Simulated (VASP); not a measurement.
# Band-edge properties of BN

The runs below take BN at its given cell and follow the band edges through several levels. The start is a cell from a database of measured crystal structures.

Program: VASP 6.6.1. Level of theory: PBEsol; plane waves and PAW (B, N), in the first sound run; inputs show where later runs differ. Results are calculated unless marked as measured.

Most raw output is cut from this account.

The database entry behind the starting cell differs from later determinations by our own check (about 0.3 % short, minor phase), so it need not match the best structure at ambient conditions.

## Step 1: Set-up

It takes space group P6_3/mmc (No. 194, hexagonal). The conventional cell has a = 2.498 Å, b = 2.498 Å, c = 6.636 Å, α = 90.00°, β = 90.00°, γ = 120.00°. B has 3 N at 1.44 Å nearest. Nearest to N lie 3 B at 1.44 Å. Farther neighbours and most contacts between anions are not listed.

As a file:

```xyz
4
Lattice="2.4982 0.0000 0.0000 -1.2491 2.1635 0.0000 0.0000 0.0000 6.6357" Properties=species:S:1:pos:R:3 pbc="T T T"
B     0.0000    1.4424    1.6589
B     1.2491    0.7212    4.9768
N     0.0000    1.4424    4.9768
N     1.2491    0.7212    1.6589
```

## Step 2: Relaxation of the atoms

The cell is kept as given; the atoms are relaxed first, so that no residual force shifts the band edges.

Input file INCAR:

```
SYSTEM = BN
PREC = Accurate
ENCUT = 520
EDIFF = 1E-06
NELM = 100
ISMEAR = 0
SIGMA = 0.02
LREAL = .FALSE.
ALGO = Normal
GGA = PS
NBANDS = 14
LORBIT = 11
LWAVE = .FALSE.
LCHARG = .FALSE.
KPAR = 4
IBRION = 2
NSW = 40
ISIF = 2
EDIFFG = -0.005
```

Input file POSCAR:

```
BN
1.0
    2.4982400000      0.0000000000      0.0000000000
   -1.2491200000      2.1635390000      0.0000000000
    0.0000000000      0.0000000000      6.6357000000
B N
2 2
Direct
    0.3333330000      0.6666670000      0.2500000000
    0.6666670000      0.3333330000      0.7500000000
    0.3333330000      0.6666670000      0.7500000000
    0.6666670000      0.3333330000      0.2500000000
```

Input file KPOINTS:

```
Automatic mesh
0
Gamma
12 12 4
0 0 0
```

The projector-augmented-wave data sets are B and N (PBE family, release 64).

Launch:

```console
> mpirun -np 4 vasp_std
```

The job ended after 8.4 s (4 MPI ranks of AMD EPYC 7R43, shared host; peak memory 0.46 GiB).

The gap is read on the k-mesh alone, so it is an upper bound where the band edges lie off the mesh. The PAW data sets were made with PBE, which is usual practice but a small mismatch for other functionals. The run keeps the 24 symmetry operations of its start, so it cannot find a distortion of lower symmetry.

The forces vanish from the start, and no atom moves.

This step gave:

```
SCF cycles                     : 13
electrons                      : 16
bands                          : 14
irreducible k-points           : 57
symmetry operations            : 24
free energy (TOTEN)            : -36.55 eV
Fermi energy                   : 2.375 eV
pressure                       : 2.546 GPa
metallic                       : no
valence top at k               : 0.3333, 0.3333, 0.5
conduction bottom at k         : 0.5, 0, 0
least direct gap at k          : 0.3333, 0.3333, 0.5
gap on the k-mesh              : 4.165 eV
least direct gap on the k-mesh : 4.577 eV
```

## Step 3: Bands on a dense mesh

A dense even mesh and a path are solved together, since either alone can miss a band edge.

Edit INCAR of step 2 so:

```diff
@@ -10,3 +10,3 @@
 GGA = PS
-NBANDS = 14
+NBANDS = 22
 LORBIT = 11
@@ -15,5 +15,2 @@
 KPAR = 4
-IBRION = 2
-NSW = 40
 ISIF = 2
-EDIFFG = -0.005
```

POSCAR is that of step 2.

Input file KPOINTS:

```
Automatic mesh
0
Gamma
18 18 6
0 0 0
```

Input file KPOINTS_OPT:

```
Line mode
24
Line-mode
Reciprocal
  0.00000000   0.00000000   0.00000000 GAMMA
  0.50000000   0.00000000   0.00000000 M

  0.50000000   0.00000000   0.00000000 M
  0.33333333   0.33333333   0.00000000 K

  0.33333333   0.33333333   0.00000000 K
  0.00000000   0.00000000   0.00000000 GAMMA

  0.00000000   0.00000000   0.00000000 GAMMA
  0.00000000   0.00000000   0.50000000 A

  0.00000000   0.00000000   0.50000000 A
  0.50000000   0.00000000   0.50000000 L

  0.50000000   0.00000000   0.50000000 L
  0.33333333   0.33333333   0.50000000 H

  0.33333333   0.33333333   0.50000000 H
  0.00000000   0.00000000   0.50000000 A

  0.50000000   0.00000000   0.50000000 L
  0.50000000   0.00000000   0.00000000 M

  0.33333333   0.33333333   0.00000000 K
  0.33333333   0.33333333   0.50000000 H
```

Launch:

```console
> mpirun -np 4 vasp_std
```

It took 48 s on 4 MPI ranks; peak memory 0.94 GiB; 2.8 min of CPU time.

Numbers from this step:

| Item | Value |
| --- | --- |
| bands | 22 |
| irreducible k-points | 148 |
| Fermi energy | 2.475 eV |
| pressure | 2.549 GPa |
| least gap on mesh and path | 4.117 eV |
| least direct gap on mesh and path | 4.577 eV |
| valence top at k | 0.3043, 0.3043, 0 |

Electronic bands along the path, in eV, zero at the valence-band top; v1 is the highest filled band, c1 the lowest empty one:

```csv
point,v4,v3,v2,v1,c1,c2,c3,c4
Γ,-1.34,-1.34,-1.30,-1.30,5.01,10.16,11.53,11.53
0.48 of the way,-4.84,-2.89,-2.86,-2.84,6.72,8.89,9.50,10.59
M,-4.18,-4.12,-1.52,-0.49,4.12,5.55,9.47,9.92
0.48 of the way,-5.45,-5.37,-1.12,-0.24,4.36,5.39,11.04,11.82
K,-7.17,-7.17,-0.13,-0.13,4.75,4.75,10.49,13.11
0.48 of the way,-4.14,-4.09,-4.02,-2.14,7.74,8.09,8.13,12.25
Γ,-1.34,-1.34,-1.30,-1.30,5.01,10.16,11.53,11.53
0.48 of the way,-1.33,-1.33,-1.30,-1.30,5.67,9.33,11.55,11.55
A,-1.32,-1.32,-1.32,-1.32,7.43,7.43,11.59,11.59
0.48 of the way,-3.94,-3.94,-2.87,-2.87,8.11,8.11,10.37,10.37
L,-4.15,-4.15,-0.99,-0.99,4.60,4.60,9.88,9.88
0.48 of the way,-5.42,-5.42,-0.64,-0.64,4.66,4.66,11.73,11.73
H,-7.18,-7.18,-0.05,-0.05,4.53,4.53,11.72,11.72
0.52 of the way,-3.78,-3.78,-3.47,-3.47,8.00,8.00,10.72,10.72
A,-1.32,-1.32,-1.32,-1.32,7.43,7.43,11.59,11.59
jump to L,-4.15,-4.15,-0.99,-0.99,4.60,4.60,9.88,9.88
0.48 of the way,-4.17,-4.13,-1.35,-0.64,4.22,5.19,9.66,9.93
M,-4.18,-4.12,-1.52,-0.49,4.12,5.55,9.47,9.92
jump to K,-7.17,-7.17,-0.13,-0.13,4.75,4.75,10.49,13.11
0.52 of the way,-7.18,-7.18,-0.09,-0.09,4.63,4.63,10.84,12.94
H,-7.18,-7.18,-0.05,-0.05,4.53,4.53,11.72,11.72
```

Of the projections kept (B, N), the largest for each band there; the rest of the weight can lie on other orbitals:

```csv
point,v4,v3,v2,v1,c1,c2,c3,c4
Γ,N 0.70,N 0.70,N 0.70,N 0.70,N 1.00,N 0.97,B 0.82,B 0.82
M,N 0.59,N 0.59,N 0.82,N 0.93,B 0.99,B 0.72,B 0.53,B 0.72
K,B 0.53,B 0.53,N 0.99,N 0.99,B 0.94,B 0.94,-,N 0.80
Γ,N 0.70,N 0.70,N 0.70,N 0.70,N 1.00,N 0.97,B 0.82,B 0.82
A,N 0.70,N 0.70,N 0.70,N 0.70,N 0.96,N 0.96,B 0.82,B 0.82
L,N 0.59,N 0.59,N 0.87,N 0.87,B 0.85,B 0.85,B 0.66,B 0.66
```

At this level the gap is 4.12 eV. At 2.5 GPa the cell is away from the equilibrium volume of this level: left free, it would expand.

## Step 4: Effective masses

Masses follow from the curvature at each edge; two step lengths test the parabola and the numerical noise.

Input file INCAR:

```
SYSTEM = BN
PREC = Accurate
ENCUT = 520
EDIFF = 1E-08
NELM = 100
ISMEAR = 0
SIGMA = 0.02
LREAL = .FALSE.
ALGO = Normal
GGA = PS
NBANDS = 14
LORBIT = 11
LWAVE = .FALSE.
LCHARG = .FALSE.
KPAR = 4
```

POSCAR is that of step 3.

Input file KPOINTS:

```
Automatic mesh
0
Gamma
12 12 4
0 0 0
```

Input file KPOINTS_OPT:

```
points round the band edges
26
Reciprocal
  0.3043478200   0.3043478200   0.0000000000 1
  0.5000000000   0.0000000000   0.0000000000 1
  0.3011669620   0.3059382490   0.0000000000 1
  0.3075286780   0.3027573910   0.0000000000 1
  0.3043478200   0.3015931166   0.0000000000 1
  0.3043478200   0.3071025234   0.0000000000 1
  0.3043478200   0.3043478200  -0.0084488356 1
  0.3043478200   0.3043478200   0.0084488356 1
  0.2924196026   0.3103119287   0.0000000000 1
  0.3162760374   0.2983837113   0.0000000000 1
  0.3043478200   0.2940176822   0.0000000000 1
  0.3043478200   0.3146779578   0.0000000000 1
  0.3043478200   0.3043478200  -0.0316831337 1
  0.3043478200   0.3043478200   0.0316831337 1
  0.4968191420   0.0015904290   0.0000000000 1
  0.5031808580  -0.0015904290   0.0000000000 1
  0.5000000000  -0.0027547034   0.0000000000 1
  0.5000000000   0.0027547034   0.0000000000 1
  0.5000000000   0.0000000000  -0.0084488356 1
  0.5000000000   0.0000000000   0.0084488356 1
  0.4880717826   0.0059641087   0.0000000000 1
  0.5119282174  -0.0059641087   0.0000000000 1
  0.5000000000  -0.0103301378   0.0000000000 1
  0.5000000000   0.0103301378   0.0000000000 1
  0.5000000000   0.0000000000  -0.0316831337 1
  0.5000000000   0.0000000000   0.0316831337 1
```

Launch:

```console
> mpirun -np 4 vasp_std
```

It took 13 s on 4 MPI ranks; peak memory 0.55 GiB.

This step gave:

```
SCF cycles           : 15
bands                : 14
irreducible k-points : 57
Fermi energy         : 2.375 eV
pressure             : 2.540 GPa
```

Central differences; holes have negative curvature. Effective masses along the Cartesian axes:

```csv
edge,band from the gap,direction,step (Å⁻¹),mass (electron masses)
VBM,-1,x,0.008,-1.352
VBM,-1,y,0.008,-0.6641
VBM,-1,z,0.008,-6.225
VBM,-1,x,0.03,-1.378
VBM,-1,y,0.03,-0.6708
VBM,-1,z,0.03,-6.287
CBM,1,x,0.008,0.3243
CBM,1,y,0.008,0.7497
CBM,1,z,0.008,3.029
CBM,1,x,0.03,0.3248
CBM,1,y,0.03,0.7509
CBM,1,z,0.03,2.999
```

The run ends at a pressure of 2.54 GPa.

## Step 5: Dielectric tensor, Born charges and zone-centre modes

Perturbation theory gives the screening, the Born charges and the zone-centre modes; it wants a tight threshold.

Edit INCAR of step 4 so:

```diff
@@ -15 +15,3 @@
 KPAR = 4
+IBRION = 8
+LEPSILON = .TRUE.
```

POSCAR is that of step 4.

Input file KPOINTS:

```
Automatic mesh
0
Gamma
18 18 6
0 0 0
```

Launch:

```console
> mpirun -np 4 vasp_std
```

Wall time 9.1 min (4 MPI ranks); peak memory 2.9 GiB.

Energies printed during the response cycles are not total energies of the cell.

This step gave:

| Quantity | Value |
| --- | --- |
| irreducible k-points | 148 |
| pressure of the cell | 2.540 GPa |
| largest force of the cell | 0 eV/Å |
| Fermi energy | 2.358 eV |
| valence top at k | 0.3333, 0.2778, 0 |
| gap on the k-mesh | 4.125 eV |

Electronic dielectric tensor with local fields:

```
4.82 0.00 0.00
0.00 4.82 0.00
0.00 0.00 2.74
```

Ionic part of the static dielectric tensor:

```
1.73 0.00 0.00
0.00 1.73 0.00
0.00 0.00 0.46
```

Born effective charge (e), principal values of the symmetric part by kind of site:

```csv
atom,atoms with these values,low,middle,high,mean
B1,2,0.75,2.70,2.70,2.05
N3,2,-2.70,-2.70,-0.75,-2.05
```

In full for N3:

```
-2.70  0.00  0.00
 0.00 -2.70  0.00
 0.00  0.00 -0.75
```

Lines of the infrared spectrum (strongest = 100):

```csv
position (cm⁻¹),lines merged,"squared mode dipole, relative"
42,2,0.0
101,1,0.0
741,1,3.8
792,1,0.0
1378,4,100
```

Transverse limit, no LO-TO splitting. Modes at Γ, with each element's share of the kinetic energy:

```csv
mode,frequency (cm⁻¹),symmetry,IR,B %,N %
1,0.0,acoustic,2.4e-9,44,56
2,0.0,acoustic,4.4e-8,44,56
3,0.0,acoustic,4.4e-8,44,56
4,42.1,E2g,0,44,56
5,42.1,E2g,0,44,56
6,100.9,Bg,0,44,56
7,741.2,A2u,0.18,56,44
8,791.9,Bg,0,56,44
9,1377.9,E1u,2.4,56,44
10,1377.9,E1u,2.4,56,44
11,1378.1,E2g,0,56,44
12,1378.1,E2g,0,56,44
```

Displacements in mode 4 (42.1 cm⁻¹), the largest set to 1:
```
B1   0.00  1.00  0.00
B2   0.00 -1.00  0.00
N3   0.00 -1.00  0.00
N4   0.00  1.00  0.00
```

Displacements in mode 11 (1378.1 cm⁻¹), the largest set to 1:
```
B1   0.00  1.00  0.00
B2   0.00 -1.00  0.00
N3   0.00  0.77  0.00
N4   0.00 -0.77  0.00
```

## Step 6: Bands on the mesh of the strain series

The unstrained gap is taken on the mesh of the strained cells, so that mesh errors cancel.

Input file INCAR:

```
SYSTEM = BN
PREC = Accurate
ENCUT = 520
EDIFF = 1E-06
NELM = 100
ISMEAR = 0
SIGMA = 0.02
LREAL = .FALSE.
ALGO = Normal
GGA = PS
NBANDS = 22
LORBIT = 11
LWAVE = .FALSE.
LCHARG = .FALSE.
KPAR = 4
ISIF = 2
```

POSCAR is that of step 5.

Input file KPOINTS:

```
Automatic mesh
0
Gamma
12 12 4
0 0 0
```

Input file KPOINTS_OPT:

```
Line mode
16
Line-mode
Reciprocal
  0.00000000   0.00000000   0.00000000 GAMMA
  0.50000000   0.00000000   0.00000000 M

  0.50000000   0.00000000   0.00000000 M
  0.33333333   0.33333333   0.00000000 K

  0.33333333   0.33333333   0.00000000 K
  0.00000000   0.00000000   0.00000000 GAMMA

  0.00000000   0.00000000   0.00000000 GAMMA
  0.00000000   0.00000000   0.50000000 A

  0.00000000   0.00000000   0.50000000 A
  0.50000000   0.00000000   0.50000000 L

  0.50000000   0.00000000   0.50000000 L
  0.33333333   0.33333333   0.50000000 H

  0.33333333   0.33333333   0.50000000 H
  0.00000000   0.00000000   0.50000000 A

  0.50000000   0.00000000   0.50000000 L
  0.50000000   0.00000000   0.00000000 M

  0.33333333   0.33333333   0.00000000 K
  0.33333333   0.33333333   0.50000000 H
```

Launch:

```console
> mpirun -np 4 vasp_std
```

It took 27 s on 4 MPI ranks; peak memory 0.62 GiB; 94 s of CPU time.

Numbers from this step:

```yaml
scf_cycles: 13
bands: 22
irreducible_k_points: 57
fermi_energy: 2.311 eV
pressure: 2.549 GPa
least_gap_on_mesh_and_path: 4.125 eV
valence_top_at_k: 0.3111, 0.3111, 0
```

The electronic bands at the labelled points (eV, zero at the valence-band top; v1 is the highest filled band, c1 the lowest empty one):

```csv
point,v4,v3,v2,v1,c1,c2,c3,c4
Γ,-1.33,-1.33,-1.29,-1.29,5.02,10.17,11.54,11.54
0.47 of the way,-4.70,-2.91,-2.83,-2.78,6.66,8.99,9.64,10.63
M,-4.18,-4.11,-1.52,-0.48,4.12,5.55,9.47,9.93
0.47 of the way,-5.39,-5.32,-1.13,-0.24,4.36,5.41,10.98,11.75
K,-7.16,-7.16,-0.13,-0.13,4.76,4.76,10.49,13.12
0.47 of the way,-4.23,-4.17,-3.91,-2.05,7.86,7.94,8.04,12.32
Γ,-1.33,-1.33,-1.29,-1.29,5.02,10.17,11.54,11.54
0.47 of the way,-1.32,-1.32,-1.30,-1.30,5.65,9.37,11.55,11.55
A,-1.31,-1.31,-1.31,-1.31,7.44,7.44,11.60,11.60
0.47 of the way,-3.99,-3.99,-2.81,-2.81,8.13,8.13,10.44,10.44
L,-4.14,-4.14,-0.98,-0.98,4.61,4.61,9.89,9.89
0.47 of the way,-5.36,-5.36,-0.65,-0.65,4.67,4.67,11.67,11.67
H,-7.17,-7.17,-0.04,-0.04,4.54,4.54,11.73,11.73
0.47 of the way,-4.21,-4.21,-3.05,-3.05,7.63,7.63,10.82,10.82
A,-1.31,-1.31,-1.31,-1.31,7.44,7.44,11.60,11.60
jump to L,-4.14,-4.14,-0.98,-0.98,4.61,4.61,9.89,9.89
0.47 of the way,-4.17,-4.12,-1.34,-0.63,4.23,5.18,9.68,9.94
M,-4.18,-4.11,-1.52,-0.48,4.12,5.55,9.47,9.93
jump to K,-7.16,-7.16,-0.13,-0.13,4.76,4.76,10.49,13.12
0.53 of the way,-7.17,-7.17,-0.08,-0.08,4.64,4.64,10.86,12.92
H,-7.17,-7.17,-0.04,-0.04,4.54,4.54,11.73,11.73
```

Of the projections kept (B, N), the largest for each band there; the rest of the weight can lie on other orbitals:

(Unchanged from step 3.)

The path shows an indirect gap of 4.12 eV (valence top between K and Γ, conduction bottom at M). The least direct gap is 4.58 eV.

## Step 7: Strained cell, atoms relaxed, strain hydrostatic -0.5 %

Strain can move atoms inside the cell where symmetry leaves them free, so a relaxation comes before the gap is read.

Edit INCAR of step 6 so:

```diff
@@ -10,3 +10,3 @@
 GGA = PS
-NBANDS = 22
+NBANDS = 14
 LORBIT = 11
@@ -15,2 +15,5 @@
 KPAR = 4
+IBRION = 2
+NSW = 30
 ISIF = 2
+EDIFFG = -0.003
```

Input file POSCAR:

```
BN
1.0
    2.4857488000      0.0000000000      0.0000000000
   -1.2428744000      2.1527213050      0.0000000000
    0.0000000000      0.0000000000      6.6025215000
B N
2 2
Direct
    0.3333330000      0.6666670000      0.2500000000
    0.6666670000      0.3333330000      0.7500000000
    0.3333330000      0.6666670000      0.7500000000
    0.6666670000      0.3333330000      0.2500000000
```

KPOINTS is that of step 6.

Launch:

```console
> mpirun -np 4 vasp_std
```

The job ended after 8 s (4 MPI ranks; peak memory 0.48 GiB).

The forces vanish from the start, and no atom moves.

Numbers from this step:

| Property | Result |
| --- | --- |
| bands | 14 |
| free energy (TOTEN) | -36.54 eV |
| Fermi energy | 2.418 eV |
| pressure | 6.416 GPa |
| valence top at k | 0.3333, 0.3333, 0.5 |
| gap on the k-mesh | 4.181 eV |
| least direct gap on the k-mesh | 4.613 eV |

## Step 8: Bands of the strained cell, strain hydrostatic -0.5 %

The gap is read at the strained, relaxed geometry.

Edit INCAR of step 7 so:

```diff
@@ -10,3 +10,3 @@
 GGA = PS
-NBANDS = 14
+NBANDS = 22
 LORBIT = 11
@@ -15,5 +15,2 @@
 KPAR = 4
-IBRION = 2
-NSW = 30
 ISIF = 2
-EDIFFG = -0.003
```

POSCAR is that of step 7.

KPOINTS is that of step 7.

KPOINTS_OPT is that of step 6.

Launch:

```console
> mpirun -np 4 vasp_std
```

Wall time 27 s (4 MPI ranks); peak memory 0.63 GiB.

This step gave:

```yaml
bands: 22
fermi_energy: 2.548 eV
pressure: 6.419 GPa
least_gap_on_mesh_and_path: 4.139 eV
least_direct_gap_on_mesh_and_path: 4.613 eV
valence_top_at_k: 0.3111, 0.3111, 0
```

Electronic bands along the path, in eV, zero at the valence-band top; v1 is the highest filled band, c1 the lowest empty one:

```csv
point,v4,v3,v2,v1,c1,c2,c3,c4
Γ,-1.31,-1.31,-1.27,-1.27,5.05,10.28,11.66,11.66
0.53 of the way,-4.58,-3.13,-3.07,-2.58,7.13,8.48,9.02,10.62
M,-4.20,-4.13,-1.54,-0.48,4.14,5.61,9.61,10.09
0.53 of the way,-5.72,-5.64,-1.04,-0.18,4.44,5.41,11.45,12.28
K,-7.18,-7.18,-0.13,-0.13,4.80,4.80,10.52,13.24
0.47 of the way,-4.25,-4.19,-3.97,-2.08,7.91,8.03,8.13,12.45
Γ,-1.31,-1.31,-1.27,-1.27,5.05,10.28,11.66,11.66
0.47 of the way,-1.31,-1.31,-1.28,-1.28,5.69,9.48,11.68,11.68
A,-1.29,-1.29,-1.29,-1.29,7.51,7.51,11.72,11.72
0.53 of the way,-3.66,-3.66,-3.10,-3.10,8.03,8.03,10.26,10.26
L,-4.17,-4.17,-0.99,-0.99,4.63,4.63,10.05,10.05
0.53 of the way,-5.68,-5.68,-0.56,-0.56,4.71,4.71,12.24,12.24
H,-7.19,-7.19,-0.04,-0.04,4.57,4.57,11.78,11.78
0.47 of the way,-4.23,-4.23,-3.09,-3.09,7.71,7.71,10.93,10.93
A,-1.29,-1.29,-1.29,-1.29,7.51,7.51,11.72,11.72
jump to L,-4.17,-4.17,-0.99,-0.99,4.63,4.63,10.05,10.05
0.47 of the way,-4.19,-4.14,-1.36,-0.64,4.25,5.22,9.82,10.10
M,-4.20,-4.13,-1.54,-0.48,4.14,5.61,9.61,10.09
jump to K,-7.18,-7.18,-0.13,-0.13,4.80,4.80,10.52,13.24
0.53 of the way,-7.18,-7.18,-0.08,-0.08,4.68,4.68,10.89,12.99
H,-7.19,-7.19,-0.04,-0.04,4.57,4.57,11.78,11.78
```

Of the projections kept (B, N), the largest for each band there; the rest of the weight can lie on other orbitals:

```csv
point,v4,v3,v2,v1,c1,c2,c3,c4
Γ,N 0.69,N 0.69,N 0.70,N 0.70,N 1.00,N 0.97,B 0.82,B 0.82
M,N 0.59,N 0.59,N 0.82,N 0.93,B 0.99,B 0.72,B 0.52,B 0.72
K,B 0.52,B 0.52,N 0.99,N 0.99,B 0.94,B 0.94,-,N 0.80
Γ,N 0.69,N 0.69,N 0.70,N 0.70,N 1.00,N 0.97,B 0.82,B 0.82
A,N 0.70,N 0.70,N 0.70,N 0.70,N 0.97,N 0.97,B 0.82,B 0.82
L,N 0.59,N 0.59,N 0.87,N 0.87,B 0.85,B 0.85,B 0.66,B 0.66
```

The path shows an indirect gap of 4.14 eV (valence top between K and Γ, conduction bottom at M). The least direct gap is 4.61 eV.

## Step 9: Strained cell, atoms relaxed, strain hydrostatic 0.5 %

Edit INCAR of step 8 so:

```diff
@@ -10,3 +10,3 @@
 GGA = PS
-NBANDS = 22
+NBANDS = 14
 LORBIT = 11
@@ -15,2 +15,5 @@
 KPAR = 4
+IBRION = 2
+NSW = 30
 ISIF = 2
+EDIFFG = -0.003
```

Input file POSCAR:

```
BN
1.0
    2.5107312000      0.0000000000      0.0000000000
   -1.2553656000      2.1743566950      0.0000000000
    0.0000000000      0.0000000000      6.6688785000
B N
2 2
Direct
    0.3333330000      0.6666670000      0.2500000000
    0.6666670000      0.3333330000      0.7500000000
    0.3333330000      0.6666670000      0.7500000000
    0.6666670000      0.3333330000      0.2500000000
```

KPOINTS is that of step 8.

Launch:

```console
> mpirun -np 4 vasp_std
```

Elapsed: 11 s, on 4 MPI ranks; peak memory 0.5 GiB.

The forces vanish from the start, and no atom moves.

[end of part 1 of 3]

[Lines on the potential files, build, host, timing and source positions are cut from VASP's logs without a mark.]

[Logs are printed without paths, hosts, clocks, repeated set-up lines and the standing remarks that a program may print on its own settings, such as how far it seeks lower states.]

[Hosts, paths, dates, database ids (printed as entryN), source tags and the programs' standing remarks are cut or masked in the printed files.]

[In band tables of VASP the shares of atoms and orbitals are scaled to a sum of 1 inside the atoms' spheres.]
